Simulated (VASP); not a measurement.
# Band-edge properties of TePb, part 2 of 3

Aim: the gap of TePb, the masses at its band edges and their response to strain. The start is a cell from a database of measured crystal structures.

VASP 6.6.1, plane waves and PAW; the level of theory is named at each step.

So far, least gap on mesh and path (eV): step 3 (bands on a dense mesh) 0.669; step 7 (k-mesh 8×8×8, points per path segment 16) 0.669.

## 9. Bands of the strained cell, strain hydrostatic -0.5 %

The gap is read at the strained, relaxed geometry.

Contents of INCAR:

```
SYSTEM = TePb
PREC = Accurate
ENCUT = 400
EDIFF = 1E-06
NELM = 100
ISMEAR = 0
SIGMA = 0.02
LREAL = .FALSE.
ALGO = Normal
GGA = PS
NBANDS = 22
LORBIT = 11
LWAVE = .FALSE.
LCHARG = .FALSE.
KPAR = 4
ISIF = 2
```

Contents of POSCAR:

```
TePb
1.0
    0.0000000000      3.2148450000      3.2148450000
    3.2148450000      0.0000000000      3.2148450000
    3.2148450000      3.2148450000      0.0000000000
Te Pb
1 1
Direct
    0.5000000000      0.5000000000      0.5000000000
    0.0000000000      0.0000000000      0.0000000000
```

Contents of KPOINTS:

```
Automatic mesh
0
Gamma
8 8 8
0 0 0
```

Contents of KPOINTS_OPT:

```
Line mode
16
Line-mode
Reciprocal
  0.00000000   0.00000000   0.00000000 GAMMA
  0.50000000   0.00000000   0.50000000 X

  0.50000000   0.00000000   0.50000000 X
  0.50000000   0.25000000   0.75000000 W

  0.50000000   0.25000000   0.75000000 W
  0.37500000   0.37500000   0.75000000 K

  0.37500000   0.37500000   0.75000000 K
  0.00000000   0.00000000   0.00000000 GAMMA

  0.00000000   0.00000000   0.00000000 GAMMA
  0.50000000   0.50000000   0.50000000 L

  0.50000000   0.50000000   0.50000000 L
  0.62500000   0.25000000   0.62500000 U

  0.62500000   0.25000000   0.62500000 U
  0.50000000   0.25000000   0.75000000 W

  0.50000000   0.25000000   0.75000000 W
  0.50000000   0.50000000   0.50000000 L

  0.50000000   0.50000000   0.50000000 L
  0.37500000   0.37500000   0.75000000 K

  0.62500000   0.25000000   0.62500000 U
  0.50000000   0.00000000   0.50000000 X
```

PAW data sets: Te and Pb_d (PBE family, release 64).

Command:

```
mpirun -np 4 vasp_std
```

Run time: 16 s. Hardware: 4 MPI ranks of Intel Xeon 6975P-C (Granite Rapids), shared host; peak memory 0.76 GiB; 61 s of CPU time.

Numbers from this step:

```
bands                             : 22
Fermi energy                      : 5.808 eV
pressure                          : 0.2529 GPa
least gap on mesh and path        : 0.6359 eV
least direct gap on mesh and path : 0.6360 eV
valence top at k                  : 0.5, 0.5, 0.5
```

The electronic bands at the labelled points (eV, zero at the valence-band top; v1 is the highest filled band, c1 the lowest empty one):

```
          point     v4     v3     v2     v1    c1    c2    c3    c4
              Γ  -5.58  -1.39  -1.39  -1.39  4.07  4.07  4.07  5.72
0.47 of the way  -6.79  -2.15  -2.15  -1.16  2.29  4.03  4.43  4.43
              X  -7.33  -4.64  -2.89  -2.89  3.14  5.51  5.51  6.77
0.53 of the way  -7.76  -4.42  -3.28  -1.80  3.49  3.87  5.87  6.26
              W  -8.06  -3.91  -3.91  -0.37  1.62  5.17  5.17  6.85
0.47 of the way  -8.05  -4.15  -3.37  -1.00  2.29  4.53  5.73  5.91
              K  -8.04  -4.25  -2.38  -2.15  3.55  3.79  5.05  5.97
0.47 of the way  -7.50  -2.68  -0.80  -0.17  1.24  1.53  4.27  6.18
              Γ  -5.58  -1.39  -1.39  -1.39  4.07  4.07  4.07  5.72
0.47 of the way  -6.91  -1.25  -1.25  -0.74  2.21  2.55  2.55  5.75
              L  -8.69  -0.92  -0.92   0.00  0.64  1.20  1.20  8.30
0.47 of the way  -8.50  -2.70  -1.57  -1.17  1.97  2.17  3.64  6.81
              U  -8.04  -4.25  -2.38  -2.15  3.55  3.79  5.05  5.97
0.47 of the way  -8.04  -4.18  -3.25  -1.14  2.45  4.45  5.74  5.78
              W  -8.06  -3.91  -3.91  -0.37  1.62  5.17  5.17  6.85
0.53 of the way  -8.45  -2.74  -2.50  -0.49  1.23  3.34  3.83  6.83
              L  -8.69  -0.92  -0.92   0.00  0.64  1.20  1.20  8.30
0.53 of the way  -8.45  -3.00  -1.69  -1.33  2.21  2.39  4.06  6.54
              K  -8.04  -4.25  -2.38  -2.15  3.55  3.79  5.05  5.97
      jump to U  -8.04  -4.25  -2.38  -2.15  3.55  3.79  5.05  5.97
0.47 of the way  -7.60  -4.53  -2.74  -2.65  3.51  4.87  5.03  6.51
              X  -7.33  -4.64  -2.89  -2.89  3.14  5.51  5.51  6.77
```

Of the projections kept (Te, Pb), the largest for each band there; the rest of the weight can lie on other orbitals:

```csv
point,v4,v3,v2,v1,c1,c2,c3,c4
Γ,Pb 0.62,Te 0.79,Te 0.79,Te 0.79,Pb 0.77,Pb 0.77,Pb 0.77,Te 0.61
X,Pb 0.85,Te 0.63,Te 0.69,Te 0.69,Te 0.53,Pb 0.58,Pb 0.58,Te 0.63
W,Pb 0.96,Te 0.65,Te 0.65,Te 0.82,Pb 0.84,Te 0.78,Te 0.78,Pb 0.71
K,Pb 0.93,Te 0.64,Te 0.72,Te 0.60,Te 0.58,Pb 0.60,Pb 0.74,Te 0.67
Γ,Pb 0.62,Te 0.79,Te 0.79,Te 0.79,Pb 0.77,Pb 0.77,Pb 0.77,Te 0.61
L,Pb 0.91,Te 0.94,Te 0.94,Te 0.59,Pb 0.64,Pb 0.91,Pb 0.91,Te 0.80
```

Between step 7 and this run (strain hydrostatic -0.5 %) the value for the least gap on mesh and path moves from 0.669 eV to 0.636 eV.

## 10. Strained cell, atoms relaxed, strain hydrostatic 0.5 %

INCAR: that of step 9 with these lines changed.

```diff
@@ -10,3 +10,3 @@
 GGA = PS
-NBANDS = 22
+NBANDS = 16
 LORBIT = 11
@@ -15,2 +15,5 @@
 KPAR = 4
+IBRION = 2
+NSW = 30
 ISIF = 2
+EDIFFG = -0.003
```

Contents of POSCAR:

```
TePb
1.0
    0.0000000000      3.2471550000      3.2471550000
    3.2471550000      0.0000000000      3.2471550000
    3.2471550000      3.2471550000      0.0000000000
Te Pb
1 1
Direct
    0.5000000000      0.5000000000      0.5000000000
    0.0000000000      0.0000000000      0.0000000000
```

KPOINTS is that of step 9.

Command:

```
mpirun -np 4 vasp_std
```

It took 4 s on 4 MPI ranks; peak memory 0.66 GiB.

The forces vanish from the start, and no atom moves.

## 11. Bands of the strained cell, strain hydrostatic 0.5 %

INCAR: that of step 10 with these lines changed.

```diff
@@ -10,3 +10,3 @@
 GGA = PS
-NBANDS = 16
+NBANDS = 22
 LORBIT = 11
@@ -15,5 +15,2 @@
 KPAR = 4
-IBRION = 2
-NSW = 30
 ISIF = 2
-EDIFFG = -0.003
```

POSCAR is that of step 10.

KPOINTS is that of step 10.

KPOINTS_OPT is that of step 9.

Command:

```
mpirun -np 4 vasp_std
```

The job ended after 17 s (4 MPI ranks; peak memory 0.76 GiB; 64 s of CPU time).

The electronic bands at the labelled points (eV, zero at the valence-band top; v1 is the highest filled band, c1 the lowest empty one):

```
          point     v4     v3     v2     v1    c1    c2    c3    c4
              Γ  -5.65  -1.27  -1.27  -1.27  4.05  4.05  4.05  5.80
0.47 of the way  -6.76  -2.00  -2.00  -1.06  2.28  4.15  4.39  4.39
              X  -7.28  -4.40  -2.71  -2.71  3.28  5.41  5.41  6.60
0.53 of the way  -7.66  -4.18  -3.09  -1.68  3.46  3.97  5.76  6.15
              W  -7.94  -3.69  -3.69  -0.31  1.66  5.18  5.18  6.78
0.53 of the way  -7.93  -3.95  -3.06  -1.05  2.46  4.48  5.71  5.71
              K  -7.92  -4.02  -2.22  -2.03  3.54  3.76  5.09  5.87
0.47 of the way  -7.42  -2.51  -0.70  -0.14  1.28  1.60  4.27  6.20
              Γ  -5.65  -1.27  -1.27  -1.27  4.05  4.05  4.05  5.80
0.47 of the way  -6.86  -1.13  -1.13  -0.69  2.23  2.58  2.58  5.82
              L  -8.52  -0.82  -0.82   0.00  0.70  1.29  1.29  8.27
0.53 of the way  -8.30  -2.82  -1.56  -1.24  2.22  2.41  4.02  6.58
              U  -7.92  -4.02  -2.22  -2.03  3.54  3.76  5.09  5.87
0.47 of the way  -7.93  -3.95  -3.06  -1.05  2.46  4.48  5.71  5.71
              W  -7.94  -3.69  -3.69  -0.31  1.66  5.18  5.18  6.78
0.47 of the way  -8.24  -2.82  -2.63  -0.41  1.36  3.74  4.18  6.71
              L  -8.52  -0.82  -0.82   0.00  0.70  1.29  1.29  8.27
0.47 of the way  -8.35  -2.54  -1.44  -1.09  1.98  2.21  3.61  6.85
              K  -7.92  -4.02  -2.22  -2.03  3.54  3.76  5.09  5.87
      jump to U  -7.92  -4.02  -2.22  -2.03  3.54  3.76  5.09  5.87
0.47 of the way  -7.52  -4.29  -2.57  -2.49  3.62  4.80  4.95  6.37
              X  -7.28  -4.40  -2.71  -2.71  3.28  5.41  5.41  6.60
```

Of the projections kept (Te, Pb), the largest for each band there; the rest of the weight can lie on other orbitals:

```
point       v4       v3       v2       v1       c1       c2       c3       c4
    Γ  Pb 0.63  Te 0.80  Te 0.80  Te 0.80  Pb 0.77  Pb 0.77  Pb 0.77  Te 0.61
    X  Pb 0.86  Te 0.64  Te 0.70  Te 0.70  Te 0.53  Pb 0.58  Pb 0.58  Te 0.62
    W  Pb 0.96  Te 0.65  Te 0.65  Te 0.83  Pb 0.85  Te 0.76  Te 0.76  Pb 0.73
    K  Pb 0.94  Te 0.64  Te 0.72  Te 0.61  Te 0.56  Pb 0.60  Pb 0.73  Te 0.66
    Γ  Pb 0.63  Te 0.80  Te 0.80  Te 0.80  Pb 0.77  Pb 0.77  Pb 0.77  Te 0.61
    L  Pb 0.92  Te 0.95  Te 0.95  Te 0.60  Pb 0.65  Pb 0.91  Pb 0.91  Te 0.80
```

For the least gap on mesh and path, step 7 gave 0.669 eV; this run, with strain hydrostatic 0.5 %, gives 0.700 eV.

## 12. Strained cell, atoms relaxed, strain along x -0.5 %

INCAR: that of step 11 with these lines changed.

```diff
@@ -10,3 +10,3 @@
 GGA = PS
-NBANDS = 22
+NBANDS = 16
 LORBIT = 11
@@ -15,2 +15,5 @@
 KPAR = 4
+IBRION = 2
+NSW = 30
 ISIF = 2
+EDIFFG = -0.003
```

Contents of POSCAR:

```
TePb
1.0
    0.0000000000      3.2310000000      3.2310000000
    3.2148450000      0.0000000000      3.2310000000
    3.2148450000      3.2310000000      0.0000000000
Te Pb
1 1
Direct
    0.5000000000      0.5000000000      0.5000000000
    0.0000000000      0.0000000000      0.0000000000
```

KPOINTS is that of step 11.

Command:

```
mpirun -np 4 vasp_std
```

Wall time 5.8 s (4 MPI ranks); peak memory 0.72 GiB; 21 s of CPU time.

The run keeps the 16 symmetry operations of its start, so it cannot find a distortion of lower symmetry.

The forces vanish from the start, and no atom moves.

## 13. Bands of the strained cell, strain along x -0.5 %

INCAR: that of step 12 with these lines changed.

```diff
@@ -10,3 +10,3 @@
 GGA = PS
-NBANDS = 16
+NBANDS = 22
 LORBIT = 11
@@ -15,5 +15,2 @@
 KPAR = 4
-IBRION = 2
-NSW = 30
 ISIF = 2
-EDIFFG = -0.003
```

POSCAR is that of step 12.

KPOINTS is that of step 12.

Contents of KPOINTS_OPT:

```
Line mode
16
Line-mode
Reciprocal
  0.00000000   0.00000000   0.00000000 GAMMA
  0.50000000   0.00000000   0.50000000 X

  0.50000000   0.00000000   0.50000000 X
  0.75251888   0.25251888   0.50000000 Y

  0.75251888   0.25251888   0.50000000 Y
  0.75251888   0.37625944   0.37625944 S

  0.75251888   0.37625944   0.37625944 S
  0.00000000   0.00000000   0.00000000 GAMMA

  0.00000000   0.00000000   0.00000000 GAMMA
  0.00000000  -0.50000000  -0.50000000 Z

  0.00000000  -0.50000000  -0.50000000 Z
  0.24748112  -0.37625944  -0.37625944 S1

  0.24748112  -0.37625944  -0.37625944 S1
  0.50000000   0.00000000   0.00000000 N

  0.50000000   0.00000000   0.00000000 N
  0.50000000  -0.25000000   0.25000000 P

  0.50000000  -0.25000000   0.25000000 P
  0.24748112  -0.50000000  -0.25251888 Y1

  0.24748112  -0.50000000  -0.25251888 Y1
  0.00000000  -0.50000000  -0.50000000 Z

  0.50000000   0.00000000   0.50000000 X
  0.50000000  -0.25000000   0.25000000 P
```

Command:

```
mpirun -np 4 vasp_std
```

Run time: 19 s. Hardware: 4 MPI ranks; peak memory 0.9 GiB.

The electronic bands at the labelled points (eV, zero at the valence-band top; v1 is the highest filled band, c1 the lowest empty one):

| point | v4 | v3 | v2 | v1 | c1 | c2 | c3 | c4 |
| --- | --- | --- | --- | --- | --- | --- | --- | --- |
| Γ | -5.60 | -1.39 | -1.34 | -1.34 | 4.02 | 4.02 | 4.14 | 5.74 |
| 0.47 of the way | -6.77 | -2.13 | -2.08 | -1.15 | 2.29 | 4.07 | 4.38 | 4.49 |
| X | -7.30 | -4.56 | -2.86 | -2.80 | 3.19 | 5.42 | 5.55 | 6.69 |
| 0.47 of the way | -7.64 | -4.39 | -3.16 | -1.95 | 3.77 | 3.77 | 5.82 | 6.30 |
| Y | -8.01 | -3.86 | -3.83 | -0.36 | 1.63 | 5.13 | 5.22 | 6.77 |
| 0.47 of the way | -8.00 | -4.10 | -3.30 | -1.02 | 2.33 | 4.52 | 5.76 | 5.85 |
| S | -7.99 | -4.19 | -2.35 | -2.14 | 3.56 | 3.80 | 5.02 | 5.99 |
| 0.53 of the way | -7.18 | -2.40 | -0.76 | -0.17 | 1.34 | 1.68 | 4.21 | 5.95 |
| Γ | -5.60 | -1.39 | -1.34 | -1.34 | 4.02 | 4.02 | 4.14 | 5.74 |
| 0.47 of the way | -6.80 | -2.10 | -2.10 | -1.09 | 2.29 | 4.06 | 4.38 | 4.38 |
| Z | -7.34 | -4.57 | -2.84 | -2.84 | 3.18 | 5.47 | 5.47 | 6.76 |
| 0.47 of the way | -7.53 | -4.49 | -2.73 | -2.67 | 3.45 | 4.98 | 5.08 | 6.57 |
| S1 | -7.99 | -4.19 | -2.35 | -2.14 | 3.56 | 3.80 | 5.02 | 5.99 |
| 0.53 of the way | -8.45 | -2.65 | -1.54 | -1.17 | 1.98 | 2.19 | 3.68 | 6.78 |
| N | -8.63 | -0.90 | -0.88 | 0.00 | 0.66 | 1.22 | 1.24 | 8.29 |
| 0.47 of the way | -8.40 | -2.68 | -2.45 | -0.44 | 1.27 | 3.31 | 3.79 | 6.87 |
| P | -8.03 | -3.83 | -3.83 | -0.33 | 1.65 | 5.17 | 5.17 | 6.82 |
| 0.47 of the way | -8.00 | -4.17 | -2.38 | -2.03 | 3.50 | 3.81 | 5.09 | 5.90 |
| Y1 | -8.01 | -3.86 | -3.83 | -0.36 | 1.63 | 5.13 | 5.22 | 6.77 |
| 0.47 of the way | -7.73 | -4.36 | -3.21 | -1.79 | 3.51 | 3.88 | 5.81 | 6.28 |
| Z | -7.34 | -4.57 | -2.84 | -2.84 | 3.18 | 5.47 | 5.47 | 6.76 |
| jump to X | -7.30 | -4.56 | -2.86 | -2.80 | 3.19 | 5.42 | 5.55 | 6.69 |
| 0.47 of the way | -7.65 | -4.39 | -3.11 | -1.99 | 3.76 | 3.89 | 5.70 | 6.31 |
| P | -8.03 | -3.83 | -3.83 | -0.33 | 1.65 | 5.17 | 5.17 | 6.82 |

Of the projections kept (Te, Pb), the largest for each band there; the rest of the weight can lie on other orbitals:

| point | v4 | v3 | v2 | v1 | c1 | c2 | c3 | c4 |
| --- | --- | --- | --- | --- | --- | --- | --- | --- |
| Γ | Pb 0.63 | Te 0.79 | Te 0.80 | Te 0.80 | Pb 0.77 | Pb 0.77 | Pb 0.77 | Te 0.61 |
| X | Pb 0.85 | Te 0.63 | Te 0.69 | Te 0.70 | Te 0.53 | Pb 0.58 | Pb 0.58 | Te 0.62 |
| Y | Pb 0.96 | Te 0.65 | Te 0.65 | Te 0.82 | Pb 0.84 | Te 0.77 | Te 0.78 | Pb 0.72 |
| S | Pb 0.94 | Te 0.64 | Te 0.72 | Te 0.60 | Te 0.57 | Pb 0.60 | Pb 0.74 | Te 0.67 |
| Γ | Pb 0.63 | Te 0.79 | Te 0.80 | Te 0.80 | Pb 0.77 | Pb 0.77 | Pb 0.77 | Te 0.61 |
| Z | Pb 0.86 | Te 0.63 | Te 0.70 | Te 0.70 | Te 0.53 | Pb 0.58 | Pb 0.58 | Te 0.63 |

For the least gap on mesh and path, step 7 gave 0.669 eV; this run, with strain along x -0.5 %, gives 0.657 eV.

## 14. Strained cell, atoms relaxed, strain along x 0.5 %

INCAR: that of step 13 with these lines changed.

```diff
@@ -10,3 +10,3 @@
 GGA = PS
-NBANDS = 22
+NBANDS = 16
 LORBIT = 11
@@ -15,2 +15,5 @@
 KPAR = 4
+IBRION = 2
+NSW = 30
 ISIF = 2
+EDIFFG = -0.003
```

Contents of POSCAR:

```
TePb
1.0
    0.0000000000      3.2310000000      3.2310000000
    3.2471550000      0.0000000000      3.2310000000
    3.2471550000      3.2310000000      0.0000000000
Te Pb
1 1
Direct
    0.5000000000      0.5000000000      0.5000000000
    0.0000000000      0.0000000000      0.0000000000
```

KPOINTS is that of step 13.

Command:

```
mpirun -np 4 vasp_std
```

Run time: 5.8 s. Hardware: 4 MPI ranks; peak memory 0.75 GiB.

The forces vanish from the start, and no atom moves.

## 15. Bands of the strained cell, strain along x 0.5 %

INCAR: that of step 14 with these lines changed.

```diff
@@ -10,3 +10,3 @@
 GGA = PS
-NBANDS = 16
+NBANDS = 22
 LORBIT = 11
@@ -15,5 +15,2 @@
 KPAR = 4
-IBRION = 2
-NSW = 30
 ISIF = 2
-EDIFFG = -0.003
```

POSCAR is that of step 14.

KPOINTS is that of step 14.

Contents of KPOINTS_OPT:

```
Line mode
16
Line-mode
Reciprocal
  0.00000000   0.00000000   0.00000000 GAMMA
 -0.50000000  -0.50000000   0.00000000 X

 -0.50000000  -0.50000000   0.00000000 X
 -0.74751863  -0.50000000  -0.24751863 Y

 -0.74751863  -0.50000000  -0.24751863 Y
 -0.74751863  -0.37375931  -0.37375931 S

 -0.74751863  -0.37375931  -0.37375931 S
  0.00000000   0.00000000   0.00000000 GAMMA

  0.00000000   0.00000000   0.00000000 GAMMA
  0.00000000   0.50000000   0.50000000 Z

  0.00000000   0.50000000   0.50000000 Z
 -0.25248137   0.37375931   0.37375931 S1

 -0.25248137   0.37375931   0.37375931 S1
 -0.50000000   0.00000000   0.00000000 N

 -0.50000000   0.00000000   0.00000000 N
 -0.50000000  -0.25000000   0.25000000 P

 -0.50000000  -0.25000000   0.25000000 P
 -0.25248137   0.24751863   0.50000000 Y1

 -0.25248137   0.24751863   0.50000000 Y1
  0.00000000   0.50000000   0.50000000 Z

 -0.50000000  -0.50000000   0.00000000 X
 -0.50000000  -0.25000000   0.25000000 P
```

Command:

```
mpirun -np 4 vasp_std
```

Elapsed: 19 s, on 4 MPI ranks; peak memory 0.9 GiB.

The run ends at a pressure of -0.63 GPa.

## 16. Deformation of the gap

This step: gap under strain, PBEsol; plane waves and PAW (VASP 6.6.1).

The slopes are differences of the gaps above.

Derived from the runs above.

Linear strain along the axis, or along all three; slopes differ where strain splits an edge or moves it to another point. Gap under strain:

```csv
strain,gap at -0.5 % (eV),gap unstrained (eV),gap at +0.5 % (eV),slope under compression (eV per unit strain),slope under tension (eV per unit strain)
hydrostatic,0.6359,0.6686,0.6996,6.54,6.2
along x,0.6565,0.6686,0.6779,2.42,1.86
```

(Continued in part 3 of 3.)

[Lines on the potential files, build, host, timing and source positions are cut from VASP's logs without a mark.]

[Logs are printed without paths, hosts, clocks, repeated set-up lines and the standing remarks that a program may print on its own settings, such as how far it seeks lower states.]

[Hosts, paths, dates, database ids (printed as entryN), source tags and the programs' standing remarks are cut or masked in the printed files.]

[In band tables of VASP the shares of atoms and orbitals are scaled to a sum of 1 inside the atoms' spheres.]
